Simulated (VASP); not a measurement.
Here is a VASP 6.6.1 calculation.

File INCAR:

```
SYSTEM = BeCo
  PREC = Accurate
  ENCUT = 520
  EDIFF = 1E-8
  ISMEAR = -1
  SIGMA = 0.05
  LREAL = .False.
  LASPH = .True.
  NELM = 150
  ALGO = Normal
  ISIF = 2
  LWAVE = .False.
  LCHARG = .False.
  ISPIN = 2
  MAGMOM = 0 2
  LORBIT = 11
  LMAXMIX = 4
  GGA = PE
  LEFG = .True.
  NBANDS = 16
```

Contents of KPOINTS:

```
Automatic mesh
0
Gamma
  14 14 14
  0 0 0
```

POSCAR

```
BeCo
1.0
    2.6275381668      0.0000000000      0.0000000000
    0.0000000000      2.6275381668      0.0000000000
    0.0000000000      0.0000000000      2.6275381668
Be Co
1 1
Direct
    0.0000000000      0.0000000000      0.0000000000
    0.5000000000      0.5000000000      0.5000000000
```

Potentials or basis: VASP PAW PBE potentials, release 64 (Be, Co).

Launch:

```sh
$ cat potpaw_PBE.64/Be/POTCAR potpaw_PBE.64/Co/POTCAR > POTCAR
$ mpirun -np 1 vasp_std > vasp.out
```

(1) What does it give for the band gap on the k mesh?

(2) Estimate the net moment.

(3) What does it give for the site moments?

Answers

(1) none (metal or under the smearing width).

(2) 0.38 μB per cell.

(3) Be -0.03; Co +0.41 μB.

The VASP run behind this (2 atoms in its input) took 54 s on one MPI rank of Intel Xeon Platinum 8488C (Sapphire Rapids). The host was shared with other jobs, which can slow a run.
